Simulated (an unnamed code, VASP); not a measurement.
# TiO2 (Rutile): VASP beside the unnamed code, part 2 of 2

Wanted: the spread between two codes on one cell, functional and k mesh. The cell is taken from a series of runs on this material, whose earlier steps may have relaxed, scaled, displaced or heated it; both programs get it as it stands.

VASP 6.6.1 and the unnamed code.

So far. Step 6 (VASP: single point, PBE, pair 2): The run ends at a pressure of 17.32 GPa, with forces up to 0.34 eV/Å.

## 7. Side by side

Compared:

```
              quantity  unnamed  VASP  difference
gap on the k mesh (eV)   2.001  1.972      +0.029
```

A gap on the mesh is an upper bound, since the band edges may lie between its points.

## 8. The unnamed code: single point, PBE, pair 3

With cell and atoms fixed, the geometry can't cause a difference; cores, projectors, grids and the points listed under the comparison can. The cell compared in this pair holds 61.12 Å³, against 59.87 Å³ for the pair before.

The cell is taken from a series of runs on this material, whose earlier steps may have relaxed, scaled, displaced or heated it; both programs get it as it stands.

Contents of input.yaml:

```yaml
crystal:
  lattice:
    - [4.5613789371, 0.0, 0.0]
    - [0.0, 4.5613789371, 0.0]
    - [0.0, 0.0, 2.9375510798]
  atoms:
    - { symbol: Ti, position: [0.5, 0.5, 0.5] }
    - { symbol: Ti, position: [0.0, 0.0, 0.0] }
    - { symbol: O, position: [0.80496, 0.19504, 0.5] }
    - { symbol: O, position: [0.69504, 0.69504, 0.0] }
    - { symbol: O, position: [0.19504, 0.80496, 0.5] }
    - { symbol: O, position: [0.30496, 0.30496, 0.0] }
kpoints:
  mp_grid: { grid: [5, 5, 8] }
scf:
  occupations: { method: fixed }
hamiltonian:
  xc: pbe
  pseudopotentials: { kind: paw }
output:
  optics:
    e_range: [0, 14]
    de: 0.05
    sigma: 0.1
    nscf_kmesh: { grid: [6, 6, 8] }
    bands: { spectra_wanted_up_to: 14 }
```

Started as:

```sh
> dft run input.yaml --threads 4 --pin off --max-ram 8192MiB --backend cpu --events-out ev --progress --plain --runs-dir out
```

Numbers of over 12 decimals in the logs are rounded to 6 here.

The log of the run:

```text
[...]
Crystal: 6 atoms, lattice volume = 61.119 Å³
Basis set: ecut = 420 eV, 1177 PW (Γ)
Bands: 30, of which v1, the nominal top of the filled ones, is band 24 counted from 1 (23 counted from 0)
Symmetry: 16 space group operations
[...]
k-points: 30 of 200
[...]
--- Band table (eV; the first three rows and the last of 30) ---
  k-point 0: bands = [... 20 lower, 8.7542, 9.0066, 9.0066, 9.4469, 11.3956, 11.7186, 11.9449, 12.0389, ... 2 higher]
  k-point 1: bands = [... 20 lower, 8.1200, 8.6929, 8.6929, 9.3648, 11.7755, 11.8418, 11.8630, 12.2439, ... 2 higher]
  k-point 2: bands = [... 20 lower, 7.6531, 7.9600, 7.9600, 8.9648, 11.7584, 12.1029, 12.3890, 12.6919, ... 2 higher]
  k-point 29: bands = [... 20 lower, 8.0182, 8.1107, 8.6217, 8.7331, 11.7962, 12.1620, 12.7383, 12.7745, ... 2 higher]
[key lines of the parts left out:]
SCF converged after 9 iterations
Free energy (F): -7277.216893 eV
Fermi energy:    9.446914 eV
```

The job ended after 25 s (4 threads of Intel Xeon Platinum 8488C (Sapphire Rapids), shared host; peak memory 1.2 GiB).

## 9. VASP: single point, PBE, pair 3

The same cell, functional and mesh now go to VASP, with its own data sets.

Contents of INCAR:

```
SYSTEM = TiO2
PREC = Accurate
ENCUT = 520
EDIFF = 1E-06
NELM = 120
ISMEAR = 0
SIGMA = 0.01
LREAL = .FALSE.
ALGO = Normal
GGA = PE
NBANDS = 30
LASPH = .TRUE.
LORBIT = 11
LWAVE = .FALSE.
LCHARG = .FALSE.
ISIF = 2
GGA_COMPAT = .FALSE.
EFERMI = MIDGAP
KPAR = 2
```

Contents of POSCAR:

```
TiO2
1.0
    4.5613789371      0.0000000000      0.0000000000
    0.0000000000      4.5613789371      0.0000000000
    0.0000000000      0.0000000000      2.9375510798
Ti O
2 4
Direct
    0.5000000000      0.5000000000      0.5000000000
    0.0000000000      0.0000000000      0.0000000000
    0.8049600000      0.1950400000      0.5000000000
    0.6950400000      0.6950400000      0.0000000000
    0.1950400000      0.8049600000      0.5000000000
    0.3049600000      0.3049600000      0.0000000000
```

Contents of KPOINTS:

```
Automatic mesh
0
Gamma
5 5 8
0 0 0
```

PAW data sets: Ti_sv and O (PBE family, release 64).

Started as:

```sh
> mpirun -np 2 vasp_std
```

The log of the run:

```text
[... set-up lines as in an earlier step ...]
 entering main loop
       N       E                     dE             d eps       ncg     rms          rms(c)
DAV:   1     0.665657227250E+03    0.66566E+03   -0.24693E+04  1800   0.190E+03
DAV:   2     0.420026307839E+02   -0.62365E+03   -0.59428E+03  1914   0.554E+02
DAV:   3    -0.656775383539E+02   -0.10768E+03   -0.10479E+03  2768   0.205E+02
DAV:   4    -0.706617983195E+02   -0.49843E+01   -0.49787E+01  2450   0.451E+01
[...]
DAV:  13    -0.535723592421E+02    0.19492E-03   -0.64113E-04  2158   0.274E-01    0.169E-02
DAV:  14    -0.535723636049E+02   -0.43628E-05   -0.56382E-05  2622   0.602E-02    0.125E-02
DAV:  15    -0.535723638274E+02   -0.22250E-06   -0.80418E-06  2146   0.302E-02
   1 F= -.53572364E+02 E0= -.53572364E+02  d E =0.000000E+00
```

Hardware: 2 MPI ranks of Intel Xeon Platinum 8481C at 2.70GHz (Sapphire Rapids), shared host.

Parts of OUTCAR (step 9):

```text
  Total        4.2536410      4.2536410      4.5843533      0.0000000      0.0000000      0.0000000
  in kB      111.5048306    111.5048306    120.1741148      0.0000000      0.0000000      0.0000000
  external PRESSURE =     114.3945920 kB  Pullay stress =       0.0000000 kB

 POSITION                                       TOTAL-FORCE (eV/Angst)
 -----------------------------------------------------------------------------------
      2.28069      2.28069      1.46878        -0.000000     -0.000000     -0.000000
      0.00000      0.00000      0.00000        -0.000000     -0.000000     -0.000000
      3.67173      0.88965      1.46878        -0.162983      0.162983     -0.000000
      3.17034      3.17034      0.00000         0.162983      0.162983     -0.000000
      0.88965      3.67173      1.46878         0.162983     -0.162983     -0.000000
      1.39104      1.39104      0.00000        -0.162983     -0.162983      0.000000
 -----------------------------------------------------------------------------------
    total drift:                                0.000000      0.000000     -0.000000

  FREE ENERGIE OF THE ION-ELECTRON SYSTEM (eV)
  ---------------------------------------------------
  free  energy   TOTEN  =       -53.5723638274 eV

  energy  without entropy=      -53.5723638274  energy(sigma->0) =      -53.57236383

[... 1 part as in an earlier step ...]

[... 2 further parts left out ...]
[key lines of the parts left out:]
E-fermi :   6.0297
```

The run ends at a pressure of 11.44 GPa, with forces up to 0.23 eV/Å.

## 10. Comparison

Compared:

```
              quantity  unnamed  VASP  difference
gap on the k mesh (eV)   1.949  1.921      +0.028
```

A gap on the mesh is an upper bound, since the band edges may lie between its points.

## 11. Results

```
difference in gap on the k mesh (single point, PBE, pair 1) : 0.030 eV
difference in gap on the k mesh (single point, PBE, pair 2) : 0.029 eV
difference in gap on the k mesh (single point, PBE, pair 3) : 0.028 eV
```

What this shows: The difference in gap on the k mesh is 0.030 eV (single point, PBE, pair 1), within the 0.08 eV picked in this series as the mark of a large difference. 3 further pairs of this series are not shown here. How closely two codes agree says nothing of how well the functional describes the real material.

[Lines on the potential files, build, host, timing and source positions are cut from VASP's logs without a mark.]

[Logs are printed without paths, hosts, clocks, repeated set-up lines and the standing remarks that a program may print on its own settings, such as how far it seeks lower states.]

[Hosts, paths, dates, database ids (printed as entryN), source tags and the programs' standing remarks are cut or masked in the printed files.]

[VASP runs that did not converge can be left out without a line of their own.]
